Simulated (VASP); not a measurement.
# TePd (P6_3/mmc) in VASP: a series of runs

TePd is run at these levels: PBEsol; tasks: single point.

All numbers are computed with VASP 6.6.1; they aren't measurements. Logs are shortened: lines on timing, memory, paths and dates and some standing lists are left out, and cuts for length are marked.

## Step 1: The cell of the first run

Symmetry: P6_3/mmc, No. 194, hexagonal system. The conventional cell has a = 3.986 Å, b = 3.986 Å, c = 5.377 Å, α = 90.00°, β = 90.00°, γ = 120.00°. Te (site symmetry -6m2) has 6 Pd at 2.67 Å and 6 Te at 3.54 Å within 3.6 Å. Pd (site symmetry -3m) has 6 Te at 2.67 Å and 2 Pd at 2.69 Å within 3.5 Å.

## Step 2: Single point, PBEsol (18.50 Å³/atom)

Contents of INCAR:

```
PREC     = Accurate       # precision mode
ENCUT    = 520            # plane-wave cutoff, eV
EDIFF    = 1E-6           # SCF threshold, eV
ISMEAR   = 0              # smearing method
SIGMA    = 0.1            # smearing width, eV
LREAL    = False          # projectors in reciprocal space
LASPH    = True           # aspherical terms in the spheres
NELM     = 60             # most SCF steps
ALGO     = Normal         # electronic algorithm
ISIF     = 2              # what is computed and relaxed
LWAVE    = False          # write WAVECAR
LCHARG   = False          # write CHGCAR
GGA      = PS             # functional
NBANDS   = 24             # bands
```

Contents of KPOINTS:

```
Automatic mesh
0
Gamma
  12 12 8
```

Contents of POSCAR:

```
TePd
1.0
    3.9860762115      0.0000000000      0.0000000000
   -1.9930381058      3.4520432606      0.0000000000
    0.0000000000      0.0000000000      5.3767767110
Te Pd
2 2
Direct
    0.3333333333      0.6666666667      0.2500000000
    0.6666666667      0.3333333333      0.7500000000
    0.0000000000      0.0000000000      0.0000000000
    0.0000000000      0.0000000000      0.5000000000
```

Potentials or basis: VASP PAW PBE potentials, release 64 (Te, Pd).

Started as:

```console
$ cat potpaw_PBE.64/Te/POTCAR potpaw_PBE.64/Pd/POTCAR > POTCAR
$ mpirun -np 1 vasp_std > vasp.out
```

OUTCAR:

```text
PREC = Accurate
   ENCUT = 520
   EDIFF = 1E-6
   ISMEAR = 0
   LREAL = False
   LASPH = True
   NELM = 60
   ISIF = 2
   GGA = PS

 ion  position               nearest neighbor table
   1  0.333  0.667  0.250-   3 2.67   4 2.67   3 2.67   4 2.67   3 2.67   4 2.67   2 3.54   2 3.54
                             2 3.54   2 3.54   2 3.54   2 3.54
   2  0.667  0.333  0.750-   3 2.67   4 2.67   3 2.67   4 2.67   3 2.67   4 2.67   1 3.54   1 3.54
                             1 3.54   1 3.54   1 3.54   1 3.54
   3  0.000  0.000  0.000-   1 2.67   2 2.67   2 2.67   1 2.67   2 2.67   1 2.67   4 2.69   4 2.69

   4  0.000  0.000  0.500-   1 2.67   2 2.67   2 2.67   1 2.67   2 2.67   1 2.67   3 2.69   3 2.69

  LATTYP: Found a hexagonal cell.
 ALAT       =     3.9860762115
 C/A-ratio  =     1.3488895911

  Lattice vectors:

 A1 = (   3.9860762115,   0.0000000000,   0.0000000000)
 A2 = (  -1.9930381058,   3.4520432606,   0.0000000000)
 A3 = (   0.0000000000,   0.0000000000,   5.3767767110)

Analysis of symmetry for initial positions (statically):
=====================================================================
 Subroutine PRICEL returns:
 Original cell was already a primitive cell.

 Routine SETGRP: Setting up the symmetry group for a
 hexagonal supercell.

 Subroutine GETGRP returns: Found 24 space group operations
 (whereof 12 operations were pure point group operations)
 out of a pool of 24 trial point group operations.

The static configuration has the point symmetry D_3d.
 The point group associated with its full space group is D_6h.

Analysis of symmetry for dynamics (positions and initial velocities):
=====================================================================
 Subroutine PRICEL returns:
 Original cell was already a primitive cell.

 Routine SETGRP: Setting up the symmetry group for a
 hexagonal supercell.

 Subroutine GETGRP returns: Found 24 space group operations
 (whereof 12 operations were pure point group operations)
 out of a pool of 24 trial point group operations.

The dynamic configuration has the point symmetry D_3d.
 The point group associated with its full space group is D_6h.

 Subroutine INISYM returns: Found 24 space group operations
 (whereof 12 operations are pure point group operations),
 and found     1 'primitive' translations

----------------------------------------------------------------------------------------

[... 95 lines left out ...]
   NELM   =     60;   NELMIN=  2; NELMDL= -5     # of ELM steps
   EDIFF  = 0.1E-05   stopping-criterion for ELM
   LREAL  =      F    real-space projection
   EDIFFG = 0.1E-04   stopping-criterion for IOM
   NSW    =      0    number of steps for IOM
   IBRION =     -1    ionic relax: 0-MD 1-quasi-New 2-CG
   NFREE  =      0    steps in history (QN), initial steepest desc. (CG)
   ISIF   =      2    stress and relaxation
   ISYM   =      2    0-nonsym 1-usesym 2-fastsym
   POTIM  = 0.5000    time-step for ionic-motion
   TEBEG  =    0.0;   TEEND  =   0.0 temperature during run
   PSTRESS=    0.0 pullay stress
   NELECT =      32.0000    total number of electrons
   NUPDOWN=      -1.0000    fix difference up-down
   EMIN   =  10.00;   EMAX   =-10.00  energy-range for DOS
   EFERMI =   0.00;   METHOD = LEGACY
   ISMEAR =     0;   SIGMA  =   0.10  broadening in eV -4-tet -1-fermi 0-gaus
   EFERMI_NEDOS =   21; number of points for ismear=-14 and -15
   IALGO  =     38    algorithm
   IMIX   =      4    mixing-type and parameters
     AMIX     =   0.40;   BMIX     =  1.00
     AMIX_MAG =   1.60;   BMIX_MAG =  1.00
  volume/ion in A,a.u.               =      18.50       124.82
  Fermi-wavevector in a.u.,A,eV,Ry     =   1.238065  2.339604 20.855087  1.532806
  Thomas-Fermi vector in A             =   2.372606
   LORBIT       =      0    0 simple, 1 ext, 2 COOP (PROOUT), +10 PAW based schemes
   GGA     = PS    functional components
   LHFCALC =     F    Hartree Fock is set to
   AEXX    =    0.0000 exact exchange contribution
   IVDW    =     0    specifies the selected vdW correction
   LEPSILON=     F    determine dielectric tensor
   LRPA    =     F    only Hartree local field effects (RPA)
 non-spin polarized calculation
 Gauss-broadening in eV      SIGMA  =   0.10
  energy-cutoff  :      520.00
  volume of cell :       73.99
 maximum number of plane-waves:      2018
 NGX is ok and might be reduce to    30
   NGX = 15   NGY = 15   NGZ = 19

 number of electron      31.9999996 magnetization

 Free energy of the ion-electron system (eV)
  ---------------------------------------------------
  ext. energy  EPLUGINS =         0.00000000
  ---------------------------------------------------
  free energy    TOTEN  =       -19.94241581 eV

  energy without entropy =      -19.92989684  energy(sigma->0) =      -19.93615632

 E-fermi :  11.4086     XC(G=0): -11.9765

 val. band max:       11.4042604743   @ k =   0.0833   0.0000   0.3750
 cond. band min:      11.4216886574   @ k =   0.4167   0.1667   0.2500
 fundamental gap:      0.0174281830
 Fermi energy:        11.4086082662

 k-point     1 :       0.0000    0.0000    0.0000
  band No.  band energies     occupation
      1      -3.3279      2.00000
      2      -0.1507      2.00000
      3       3.6744      2.00000
      4       4.7996      2.00000
      5       4.7996      2.00000
      6       5.7516      2.00000
[... 637 lines left out ...]
     23      18.7849      0.00000
     24      20.0908      0.00000

 [... further k-points ...]

------------------------ aborting loop because EDIFF is reached ----------------------------------------

  FORCE on cell =-STRESS in cart. coord.  units (eV):
  Direction    XX          YY          ZZ          XY          YZ          ZX
  --------------------------------------------------------------------------------------
  -------------------------------------------------------------------------------------
  Total        9.5462832      9.5462832      9.4950782     -0.0000000      0.0000000      0.0000000
  in kB      206.7288392    206.7288392    205.6199732     -0.0000000      0.0000000      0.0000000
  external PRESSURE =     206.3592172 kB  Pullay stress =       0.0000000 kB

 VOLUME and BASIS-vectors are now :
 -----------------------------------------------------------------------------
  energy-cutoff  :      520.00
  volume of cell :       73.99
      direct lattice vectors                 reciprocal lattice vectors
     3.986076211  0.000000000  0.000000000     0.250873277  0.144841754  0.000000000
    -1.993038106  3.452043261  0.000000000     0.000000000  0.289683508  0.000000000
     0.000000000  0.000000000  5.376776711     0.000000000  0.000000000  0.185985034

 POSITION                                       TOTAL-FORCE (eV/Angst)
 -----------------------------------------------------------------------------------
     -0.00000      2.30136      1.34419         0.000000     -0.000000      0.000000
      1.99304      1.15068      4.03258         0.000000      0.000000      0.000000
      0.00000      0.00000      0.00000        -0.000000      0.000000      0.000000
      0.00000      0.00000      2.68839        -0.000000      0.000000      0.000000
 -----------------------------------------------------------------------------------
    total drift:                               -0.000000      0.000000      0.000000

  FREE ENERGIE OF THE ION-ELECTRON SYSTEM (eV)
  ---------------------------------------------------
  free  energy   TOTEN  =       -19.9424158073 eV

  energy  without entropy=      -19.9298968353  energy(sigma->0) =      -19.93615632
```

Run time: 84 s. Hardware: 1 thread of Intel Xeon 6975P-C (Granite Rapids), shared host; peak memory 0.28 GiB.

What came out:

```yaml
Free_energy: -19.9424 eV
Pressure: 20.6 GPa
Band_gap_on_the_k_mesh: zero (bands 16 and 17 overlap by 1.63 eV)
```

Levels at points of the mesh, in eV from the Fermi level:
```csv
k point,band 13,band 14,band 15,band 16,band 17,band 18,band 19,band 20
"(0.00, 0.00, 0.00)",-1.34,-1.34,-0.24,0.62,1.85,2.07,2.07,4.38
"(0.50, 0.00, 0.00)",-2.87,-2.73,-2.64,-1.63,1.00,2.69,3.82,3.92
"(0.00, 0.00, 0.50)",-2.07,-2.07,0.99,0.99,0.99,0.99,4.53,4.53
"(0.50, 0.00, 0.50)",-3.31,-3.31,-0.69,-0.69,0.66,0.66,3.52,3.52
```

Caveat: the cell stands under pressure; the PAW data sets were made with another functional, which shifts forces and pressure a little; spin-orbit coupling is left out, which moves the levels of the heavy elements.

[end of part 1 of 3]
